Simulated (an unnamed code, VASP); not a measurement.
# Cross-check of Mg2Ge between VASP and the unnamed code

Aim: how closely do two programs agree when they are given the same cell, functional and k mesh? The cell is taken from a series of runs on this material, whose earlier steps may have relaxed, scaled, displaced or heated it; both programs get it as it stands.

Calculated with the unnamed code; plane waves, with VASP 6.6.1 beside it; HSE06.

## 1. Starting point

Symmetry: Fm-3m, No. 225, cubic system. Conventional cell: a = 6.378 Å, b = 6.378 Å, c = 6.378 Å, α = 90.00°, β = 90.00°, γ = 90.00°. Nearest to Mg lie 4 Ge at 2.76 Å. Nearest to Ge lie 8 Mg at 2.76 Å. Farther neighbours are not listed.

## 2. VASP: single point, HSE06

With cell and atoms fixed, the geometry can't cause a difference; cores, projectors, grids and the points listed under the comparison can.

Lines of VASP's logs that name or quote its potential files are left out.

The run reads the wave functions of an earlier VASP run, which isn't shown here.

The input, INCAR:

```
SYSTEM = Mg2Ge
PREC = Accurate
ENCUT = 410
EDIFF = 1E-06
NELM = 100
ISMEAR = 0
SIGMA = 0.01
LREAL = .FALSE.
ALGO = Normal
LHFCALC = .TRUE.
AEXX = 0.25
GGA = PE
HFSCREEN = 0.208
LASPH = .TRUE.
NBANDS = 15
PRECFOCK = Fast
LORBIT = 11
LWAVE = .FALSE.
LCHARG = .FALSE.
KPAR = 8
ISIF = 2
```

The input, POSCAR:

```
Mg2Ge
1.0
    0.0000000000      3.1890000000      3.1890000000
    3.1890000000      0.0000000000      3.1890000000
    3.1890000000      3.1890000000      0.0000000000
Mg Ge
2 1
Direct
    0.2500000000      0.2500000000      0.2500000000
    0.7500000000      0.7500000000      0.7500000000
    0.0000000000      0.0000000000      0.0000000000
```

The input, KPOINTS:

```
Automatic mesh
0
Gamma
4 4 4
0 0 0
```

PAW data sets: Mg and Ge_d (PBE family, release 64).

Command:

```console
$ mpirun -np 8 vasp_std
```

Numbers of over 12 decimals in the logs are rounded to 6 here.

The program printed:

```text
[banner, memory and clock lines left out]
running    8 mpi-ranks, on    1 nodes
 distrk:  each k-point on    1 cores,    8 groups
 distr:  one band on    1 cores,    1 groups

 POSCAR found type information on POSCAR MgGe
 POSCAR found :  2 types and       3 ions
|                                                                             |
|           W    W    AA    RRRRR   N    N  II  N    N   GGGG   !!!           |
|           W    W   A  A   R    R  NN   N  II  NN   N  G    G  !!!           |
|           W    W  A    A  R    R  N N  N  II  N N  N  G       !!!           |
|           W WW W  AAAAAA  RRRRR   N  N N  II  N  N N  G  GGG   !            |
|           WW  WW  A    A  R   R   N   NN  II  N   NN  G    G                |
|           W    W  A    A  R    R  N    N  II  N    N   GGGG   !!!           |
|                                                                             |
|     For optimal performance we recommend to set                             |
|       NCORE = 2 up to number-of-cores-per-socket                            |
|     NCORE specifies how many cores store one orbital (NPAR=cpu/NCORE).      |
|     This setting can greatly improve the performance of VASP for DFT.       |
|     The default, NCORE=1 might be grossly inefficient on modern             |
|     multi-core architectures or massively parallel machines. Do your        |
|     Unfortunately you need to use the default for GW and RPA                |
|     calculations (for HF NCORE is supported but not extensively tested      |
|     yet).                                                                   |
|                                                                             |

 LDA part: xc-table for (Slater+PW92), standard interpolation
 found WAVECAR, reading the header
 POSCAR, INCAR and KPOINTS ok, starting setup
 FFT: planning ... GRIDC
 FFT: planning ... GRID_SOFT
 FFT: planning ... GRID
 reading WAVECAR
 the WAVECAR file was read successfully
 initial charge from wavefunction
 entering main loop
       N       E                     dE             d eps       ncg     rms          rms(c)
DAV:   1    -0.920492370153E+01   -0.92049E+01   -0.59779E-01   296   0.108E+01    0.697E-01
DAV:   2    -0.920141566755E+01    0.35080E-02   -0.22922E-02   317   0.222E+00    0.489E-01
DAV:   3    -0.920034421969E+01    0.10714E-02   -0.39949E-03   310   0.994E-01    0.331E-01
DAV:   4    -0.920026490675E+01    0.79313E-04   -0.31792E-04   317   0.268E-01    0.207E-01
DAV:   5    -0.920022866914E+01    0.36238E-04   -0.21214E-05   296   0.591E-02    0.126E-01
DAV:   6    -0.920021331742E+01    0.15352E-04   -0.56804E-06   261   0.222E-02    0.756E-02
DAV:   7    -0.920020697269E+01    0.63447E-05   -0.18368E-06   274   0.118E-02    0.446E-02
DAV:   8    -0.920020390559E+01    0.30671E-05   -0.38131E-07   155   0.635E-03    0.265E-02
DAV:   9    -0.920020228347E+01    0.16221E-05   -0.15632E-07   141   0.390E-03    0.156E-02
DAV:  10    -0.920020161766E+01    0.66580E-06   -0.50149E-08   141   0.200E-03
   1 F= -.92002016E+01 E0= -.92002016E+01  d E =-.800229E-21
```

OUTCAR, selected parts (step 2):

```text
ion  position               nearest neighbor table
   1  0.250  0.250  0.250-   3 2.76   3 2.76   3 2.76   3 2.76   2 3.19   2 3.19   2 3.19   2 3.19
                             2 3.19   2 3.19
   2  0.750  0.750  0.750-   3 2.76   3 2.76   3 2.76   3 2.76   1 3.19   1 3.19   1 3.19   1 3.19
                             1 3.19   1 3.19
   3  0.000  0.000  0.000-   2 2.76   2 2.76   2 2.76   1 2.76   2 2.76   1 2.76   1 2.76   1 2.76

  LATTYP: Found a face centered cubic cell.
 ALAT       =     6.3780000000

 Subroutine GETGRP returns: Found 48 space group operations
 (whereof 48 operations were pure point group operations)

The static configuration has the point symmetry O_h .

 Found      8 irreducible k-points:

   k-points           NKPTS =      8   k-points in BZ     NKDIM =     64   number of bands    NBANDS=     15

   dimension x,y,z NGX =    30 NGY =   30 NGZ =   30
   dimension x,y,z NGXF=    60 NGYF=   60 NGZF=   60

   ENCUT  =  410.0 eV  30.13 Ry    5.49 a.u.   7.45  7.45  7.45*2*pi/ulx,y,z

   NELECT =      18.0000    total number of electrons

 k-points in reciprocal lattice and weights: Automatic mesh
   0.00000000  0.00000000  0.00000000       0.016
   0.25000000  0.00000000  0.00000000       0.125
   0.50000000  0.00000000  0.00000000       0.062
   0.25000000  0.25000000  0.00000000       0.094
   0.50000000  0.25000000  0.00000000       0.375
  -0.25000000  0.25000000  0.00000000       0.188
   0.50000000  0.50000000  0.00000000       0.047
  -0.25000000  0.50000000  0.25000000       0.094

  exchange ACFDT corr.  =         0.00000000  see jH, gK, PRB 81, 115126

 average (electrostatic) potential at core
       1 -34.1987       2 -34.1987       3 -67.5296

 E-fermi :   3.3651

 k-point     1 :       0.0000    0.0000    0.0000
  band No.  band energies     occupation
    ...
      5     -23.3855      2.00000
      6      -7.5282      2.00000
      7       3.3016      2.00000
      8       3.3016      2.00000
      9       3.3016      2.00000
     10       5.0425      0.00000
     11       6.6739      0.00000
     12       6.6739      0.00000
     13       6.6739      0.00000
     14      10.1412      0.00000
    ...

 k-point     2 :       0.2500    0.0000    0.0000
  band No.  band energies     occupation
    ...
      5     -23.3852      2.00000
      6      -6.9639      2.00000
      7       0.0481      2.00000
      8       2.8150      2.00000
      9       2.8150      2.00000
     10       5.3067      0.00000
     11       7.1397      0.00000
     12       7.1397      0.00000
     13       8.8428      0.00000
     14       9.2839      0.00000
    ...

 k-point     3 :       0.5000    0.0000    0.0000
  band No.  band energies     occupation
    ...
      5     -23.3850      2.00000
      6      -6.0968      2.00000
      7      -2.0895      2.00000
      8       2.4871      2.00000
      9       2.4871      2.00000
     10       4.8918      0.00000
     11       6.5992      0.00000
     12       6.5992      0.00000
     13       8.8204      0.00000
     14      12.2996      0.00000
    ...

  Total       -0.1053566     -0.1053566     -0.1053566     -0.0000000      0.0000000     -0.0000000
  in kB       -2.6024292     -2.6024292     -2.6024292     -0.0000000      0.0000000     -0.0000000
  external PRESSURE =      -2.6024292 kB  Pullay stress =       0.0000000 kB

  energy-cutoff  :      410.00
  volume of cell :       64.86
      direct lattice vectors                 reciprocal lattice vectors
     0.000000000  3.189000000  3.189000000    -0.156788962  0.156788962  0.156788962
     3.189000000  0.000000000  3.189000000     0.156788962 -0.156788962  0.156788962
     3.189000000  3.189000000  0.000000000     0.156788962  0.156788962 -0.156788962

 POSITION                                       TOTAL-FORCE (eV/Angst)
 -----------------------------------------------------------------------------------
      1.59450      1.59450      1.59450         0.000000      0.000000      0.000000
      4.78350      4.78350      4.78350        -0.000000     -0.000000     -0.000000
      0.00000      0.00000      0.00000         0.000000     -0.000000      0.000000
 -----------------------------------------------------------------------------------
    total drift:                                0.000001      0.000002      0.000001

  FREE ENERGIE OF THE ION-ELECTRON SYSTEM (eV)
  ---------------------------------------------------
  free  energy   TOTEN  =        -9.2002016177 eV

  energy  without entropy=       -9.2002016177  energy(sigma->0) =       -9.20020162

 total charge
# of ion       s       p       d       tot
------------------------------------------
    1        0.171   0.143   0.025   0.339
    2        0.171   0.143   0.025   0.339
    3        1.090   1.437   9.958  12.485
--------------------------------------------------
tot          1.432   1.723  10.007  13.162

[... 3 further parts left out ...]
```

The run ends at a pressure of -0.26 GPa.

[end of part 1 of 2]

[Lines on the potential files, build, host, timing and source positions are cut from VASP's logs without a mark.]

[Logs are printed without paths, hosts, clocks, repeated set-up lines and the standing remarks that a program may print on its own settings, such as how far it seeks lower states.]

[Hosts, paths, dates, database ids (printed as entryN), source tags and the programs' standing remarks are cut or masked in the printed files.]

[VASP runs that did not converge can be left out without a line of their own.]
